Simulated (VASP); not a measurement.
# CrSiTe3 (R-3) in VASP: single point with LDA+U

Aim: the single point of CrSiTe3 with LDA+U.

Program: VASP 6.6.1. These are calculated values, not measurements. Logs are shortened: lines on timing, memory, paths and dates and some standing lists are left out, and cuts for length are marked.

### Step 1. The cell of the first run

It takes space group R-3 (No. 148, trigonal). Conventional cell: a = 6.717 Å, b = 6.717 Å, c = 20.038 Å, α = 90.00°, β = 90.00°, γ = 120.00°. Within 3.6 Å of Cr (site symmetry 3) lie 6 Te at 2.73 Å. Within 3.0 Å of Si (site symmetry 3) lie 1 Si at 2.27 Å and 3 Te at 2.51 Å. Te (site symmetry 1) has 1 Si at 2.51 Å and 2 Cr at 2.73 Å within 3.3 Å.

### Step 2. Single point, LDA+U, collinear spin, ferromagnetic start

INCAR reads:

```
  PREC = Accurate
  ENCUT = 520
  EDIFF = 1E-6
  ISMEAR = 0
  SIGMA = 0.02
  LREAL = F
  LASPH = T
  NELM = 150
  ALGO = Normal
  ISIF = 2
  LWAVE = F
  LCHARG = F
  ISPIN = 2
  MAGMOM = 3 3 0 0 0 0 0 0 0 0
  LORBIT = 11
  LMAXMIX = 4
  LDAU = T
  LDAUTYPE = 2
  LDAUL = 2 -1 -1
  LDAUU = 1.9 0 0
  LDAUJ = 0 0 0
  LDAUPRINT = 1
  NBANDS = 49
  KPAR = 4
```

KPOINTS reads:

```
regular mesh
0
Gamma
  6 6 6
```

POSCAR reads:

```
CrSiTe3
1.0
    3.3587124986      1.9391535652      6.6793310155
   -3.3587124986      1.9391535652      6.6793310155
    0.0000000000     -3.8783071304      6.6793310155
Cr Si Te
2 2 6
Direct
    0.6653982033      0.6653982033      0.6653982033
    0.3346017967      0.3346017967      0.3346017967
    0.0565247881      0.0565247881      0.0565247881
    0.9434752119      0.9434752119      0.9434752119
    0.7223190470      0.0809508745      0.4507919733
    0.4507919733      0.7223190470      0.0809508745
    0.0809508745      0.4507919733      0.7223190470
    0.9190491255      0.5492080267      0.2776809530
    0.5492080267      0.2776809530      0.9190491255
    0.2776809530      0.9190491255      0.5492080267
```

Potentials or basis: VASP PAW LDA potentials, release 64 (Cr_pv, Si, Te).

The run is started by

```
$ cat potpaw_LDA.64/Cr_pv/POTCAR potpaw_LDA.64/Si/POTCAR potpaw_LDA.64/Te/POTCAR > POTCAR
$ mpirun -np 4 vasp_std > vasp.out
```

OUTCAR:

```text
PREC = Accurate
   ENCUT = 520
   EDIFF = 1E-6
   ISMEAR = 0
   LREAL = F
   LASPH = T
   NELM = 150
   ISIF = 2
   ISPIN = 2
   LORBIT = 11

 ion  position               nearest neighbor table
   1  0.665  0.665  0.665-  10 2.73   8 2.73   9 2.73   7 2.73   5 2.73   6 2.73
   2  0.335  0.335  0.335-   5 2.73   7 2.73   6 2.73   8 2.73  10 2.73   9 2.73
   3  0.057  0.057  0.057-   4 2.27   6 2.51   7 2.51   5 2.51
   4  0.943  0.943  0.943-   3 2.27   9 2.51   8 2.51  10 2.51
   5  0.722  0.081  0.451-   3 2.51   2 2.73   1 2.73   7 3.68   6 3.68
   6  0.451  0.722  0.081-   3 2.51   2 2.73   1 2.73   7 3.68   5 3.68
   7  0.081  0.451  0.722-   3 2.51   2 2.73   1 2.73   5 3.68   6 3.68
   8  0.919  0.549  0.278-   4 2.51   1 2.73   2 2.73  10 3.68   9 3.68
   9  0.549  0.278  0.919-   4 2.51   1 2.73   2 2.73   8 3.68  10 3.68
  10  0.278  0.919  0.549-   4 2.51   1 2.73   2 2.73   8 3.68   9 3.68

  LATTYP: Found a trigonal (rhomboedric) cell.
 ALAT       =     7.7236473905
 COS(alpha) =     0.6217919406

  Lattice vectors:

 A1 = (   3.3587124986,   1.9391535652,   6.6793310155)
 A2 = (  -3.3587124986,   1.9391535652,   6.6793310155)
 A3 = (   0.0000000000,  -3.8783071304,   6.6793310155)

Analysis of symmetry for initial positions (statically):
=====================================================================
 Subroutine PRICEL returns:
 Original cell was already a primitive cell.

 Routine SETGRP: Setting up the symmetry group for a
 trigonal (rhombohedral) supercell.

 Subroutine GETGRP returns: Found  6 space group operations
 (whereof  6 operations were pure point group operations)
 out of a pool of 12 trial point group operations.

The static configuration has the point symmetry S_6 .

Analysis of symmetry for dynamics (positions and initial velocities):
=====================================================================
 Subroutine PRICEL returns:
 Original cell was already a primitive cell.

 Routine SETGRP: Setting up the symmetry group for a
 trigonal (rhombohedral) supercell.

 Subroutine GETGRP returns: Found  6 space group operations
 (whereof  6 operations were pure point group operations)
 out of a pool of 12 trial point group operations.

The dynamic configuration has the point symmetry S_6 .

Analysis of structural, dynamic, and magnetic symmetry:
=====================================================================
 Subroutine PRICEL returns:
 Original cell was already a primitive cell.

[... 236 lines left out ...]
  ext. energy  EPLUGINS =         0.00000000
  ---------------------------------------------------
  free energy    TOTEN  =       -53.93293146 eV

  energy without entropy =      -53.93293146  energy(sigma->0) =      -53.93293146

 E-fermi :   6.4805     XC(G=0):  -9.8697

 val. band max:        6.3216877435   @ k =   0.0000   0.0000   0.0000
 cond. band min:       6.6893862687   @ k =  -0.3333   0.5000   0.3333
 fundamental gap:      0.3676985253
 Fermi energy:         6.4805389300

 spin component 1

 k-point     1 :       0.0000    0.0000    0.0000
  band No.  band energies     occupation
      1     -37.4363      1.00000
      2     -37.4349      1.00000
      3     -37.4127      1.00000
      4     -37.4127      1.00000
      5     -37.4090      1.00000
      6     -37.4090      1.00000
[... 2345 lines left out ...]
     45      10.0539      0.00000
     46      10.6303      0.00000

 [... further k-points ...]

 [bands above 46 left out]

------------------------ aborting loop because EDIFF is reached ----------------------------------------

  FORCE on cell =-STRESS in cart. coord.  units (eV):
  Direction    XX          YY          ZZ          XY          YZ          ZX
  --------------------------------------------------------------------------------------
  -------------------------------------------------------------------------------------
  Total        0.1311812      0.1311812      0.0132782     -0.0000001      0.0000000      0.0000000
  in kB        0.8052171      0.8052171      0.0815043     -0.0000003      0.0000000      0.0000000
  external PRESSURE =       0.5639795 kB  Pullay stress =       0.0000000 kB

 VOLUME and BASIS-vectors are now :
 -----------------------------------------------------------------------------
  energy-cutoff  :      520.00
  volume of cell :      261.02
      direct lattice vectors                 reciprocal lattice vectors
     3.358712499  1.939153565  6.679331015     0.148866567  0.085948153  0.049905197
    -3.358712499  1.939153565  6.679331015    -0.148866567  0.085948153  0.049905197
     0.000000000 -3.878307130  6.679331015     0.000000000 -0.171896305  0.049905197

 POSITION                                       TOTAL-FORCE (eV/Angst)
 -----------------------------------------------------------------------------------
      0.00000      0.00000     13.33324         0.000000     -0.000000      0.002133
      0.00000      0.00000      6.70475         0.000000     -0.000000     -0.002133
      0.00000      0.00000      1.13264         0.000000     -0.000000     -0.015161
      0.00000      0.00000     18.90535         0.000000     -0.000000      0.015161
      2.15417     -0.19065      8.37629        -0.024355     -0.035103      0.003658
     -0.91198      1.96089      8.37629         0.042578     -0.003541      0.003658
     -1.24219     -1.77024      8.37629        -0.018223      0.038644      0.003658
      1.24219      1.77024     11.66170         0.018223     -0.038644     -0.003658
      0.91198     -1.96089     11.66170        -0.042578      0.003541     -0.003658
     -2.15417      0.19065     11.66170         0.024355      0.035103     -0.003658
 -----------------------------------------------------------------------------------
    total drift:                                0.000000      0.000000     -0.000000

  FREE ENERGIE OF THE ION-ELECTRON SYSTEM (eV)
  ---------------------------------------------------
  free  energy   TOTEN  =       -53.9329314615 eV

  energy  without entropy=      -53.9329314615  energy(sigma->0) =      -53.93293146

 total charge

# of ion       s       p       d       tot
------------------------------------------
    1        0.271   6.238   4.114  10.623
    2        0.271   6.238   4.114  10.623
    3        0.784   0.872   0.000   1.657
    4        0.784   0.872   0.000   1.657
    5        1.388   2.007   0.045   3.439
    6        1.388   2.007   0.045   3.439
    7        1.388   2.007   0.045   3.439
    8        1.388   2.007   0.045   3.439
    9        1.388   2.007   0.045   3.439
   10        1.388   2.007   0.045   3.439
--------------------------------------------------
tot         10.437  26.260   8.497  45.194

 magnetization (x)

# of ion       s       p       d       tot
------------------------------------------
    1        0.035   0.031   3.093   3.158
    2        0.035   0.031   3.093   3.158
    3        0.000   0.022   0.000   0.022
    4        0.000   0.022   0.000   0.022
    5       -0.001  -0.098   0.005  -0.094
    6       -0.001  -0.098   0.005  -0.094
    7       -0.001  -0.098   0.005  -0.094
    8       -0.001  -0.098   0.005  -0.094
    9       -0.001  -0.098   0.005  -0.094
   10       -0.001  -0.098   0.005  -0.094
--------------------------------------------------
tot          0.062  -0.480   6.216   5.798
```

OSZICAR:

```text
N       E                     dE             d eps       ncg     rms          rms(c)
DAV:   1     0.457368229979E+03    0.45737E+03   -0.29660E+04  8792   0.120E+03
DAV:   2    -0.133584287822E+02   -0.47073E+03   -0.44619E+03  8725   0.267E+02
DAV:   3    -0.540835576190E+02   -0.40725E+02   -0.39536E+02 10009   0.768E+01
DAV:   4    -0.553970892156E+02   -0.13135E+01   -0.13058E+01  9398   0.136E+01
DAV:   5    -0.554401326619E+02   -0.43043E-01   -0.43027E-01 11717   0.264E+00    0.219E+01
DAV:   6    -0.616913694226E+02   -0.62512E+01   -0.37408E+01  9613   0.439E+01    0.325E+01
DAV:   7    -0.535961512213E+02    0.80952E+01   -0.31026E+01  9696   0.517E+01    0.124E+01
DAV:   8    -0.540069112830E+02   -0.41076E+00   -0.40648E+00  8070   0.739E+00    0.606E+00
DAV:   9    -0.539184900215E+02    0.88421E-01   -0.58604E-01  9266   0.436E+00    0.264E+00
DAV:  10    -0.539282262011E+02   -0.97362E-02   -0.94226E-02  9255   0.123E+00    0.150E+00
DAV:  11    -0.539313156642E+02   -0.30895E-02   -0.85342E-03  9670   0.576E-01    0.753E-01
DAV:  12    -0.539329749641E+02   -0.16593E-02   -0.35187E-03 10508   0.300E-01    0.460E-01
DAV:  13    -0.539329518379E+02    0.23126E-04   -0.46033E-04 10342   0.106E-01    0.271E-01
DAV:  14    -0.539329347906E+02    0.17047E-04   -0.99546E-05 10480   0.476E-02    0.126E-01
DAV:  15    -0.539329323833E+02    0.24072E-05   -0.48176E-05  9383   0.243E-02    0.338E-02
DAV:  16    -0.539329310988E+02    0.12845E-05   -0.11454E-05  9101   0.131E-02    0.169E-02
DAV:  17    -0.539329314615E+02   -0.36269E-06   -0.14777E-06  6254   0.586E-03
   1 F= -.53932931E+02 E0= -.53932931E+02  d E =-.104672E-31  mag=     6.0001
```

It took 8.8 min on 4 MPI ranks of AMD EPYC 7R43 (Zen 3), shared host; peak memory 0.88 GiB.

What came out:

| Item | Value |
| --- | --- |
| Free energy | -53.9329 eV |
| Pressure | 0.1 GPa |
| Largest force | 0.043 eV/Å |
| Band gap on the k mesh | 0.37 eV (least direct gap 0.76 eV) |
| Net moment | 6.00 μB per cell |
| Site moments | Cr +3.16; Si +0.02; Te -0.09 μB |
| Valence electrons inside the program's atomic spheres | Cr 10.62; Si 1.66; Te 3.44 |

Forces in eV/Å, atoms in the order of the input:
```
Cr   0.000  0.000  0.002
Cr   0.000  0.000 -0.002
Si   0.000  0.000 -0.015
Si   0.000  0.000  0.015
Te  -0.024 -0.035  0.004
Te   0.043 -0.004  0.004
Te  -0.018  0.039  0.004
Te   0.018 -0.039 -0.004
Te  -0.043  0.004 -0.004
Te   0.024  0.035 -0.004
```

Eigenvalues of the final occupation matrices:
```csv
site,spin,trace,eigenvalues
site 1 d,1,3.62,0.50 0.50 0.87 0.87 0.88
site 1 d,2,0.52,0.03 0.03 0.04 0.21 0.21
site 2 d,1,3.62,0.50 0.50 0.87 0.87 0.88
site 2 d,2,0.52,0.03 0.03 0.04 0.21 0.21
```

Caveat: spin-orbit coupling is left out, which moves the levels of the heavy elements; only a ferromagnetic start was run, and an antiferromagnetic order may lie lower in energy; the U is typed as a test and isn't derived for this compound. A k mesh can miss the band edges.
